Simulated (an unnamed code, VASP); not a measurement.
**One calculation of CsSrF3, two programs**

```
Cs Sr F
1.0
     4.64828    0.00000    0.00000
     0.00000    4.64828    0.00000
     0.00000    0.00000    4.64828
Cs Sr F
1 1 3
Direct
  0.00000 0.00000 0.00000
  0.50000 0.50000 0.50000
  0.00000 0.50000 0.50000
  0.50000 0.00000 0.50000
  0.50000 0.50000 0.00000
```

The cell comes from a database or a generator and needn't be the stable form of this composition.

Alike in both runs: functional LDA; k mesh 6 × 6 × 6; occupations gaussian, width 0.02 eV; no spin polarisation.

The unnamed code relaxed the structure, and its values are those at the end. VASP's run is a single point on that final structure, the one shown.

```csv
,VASP,unnamed code
version,VASP 6.6.1,unnamed code
potentials or method,"VASP PAW LDA potentials, release 64 (Cs_sv, Sr_sv, F)","scalar-relativistic, plane waves, PAW"
plane-wave cutoff (eV),520,420
valence electrons in the cell,40,40
```

```csv
,VASP,unnamed code,unnamed code less VASP
gap on the k mesh at the Fermi level (eV),6.29,6.31,+0.026
least direct gap on the mesh (eV),6.29,6.31,+0.026
pressure (GPa),0.4,0.0,-0.38
```

Caveats: spin-orbit coupling is left out, which moves the levels of the heavy elements. A k mesh can miss the band edges.

Cost of the runs:

|  | unnamed code | VASP |
| --- | --- | --- |
| wall time | 38 s | not given |
| run on | 1 thread | 1 core |
| processor | Arm Neoverse N1 | Intel Xeon Platinum 8259CL (Skylake/Cascade Lake) |
| launch command | `dft run input.yaml --threads 1 --pin off --max-ram 2560MiB --backend cpu --events-out ev --progress --plain --runs-dir out` | `mpirun -np 1 vasp_std > vasp.out` |

Each time is that of a single run on a host shared with other jobs, which can slow it. The unnamed code's time covers its whole relaxation, of 7 steps. The unnamed code was a development build.
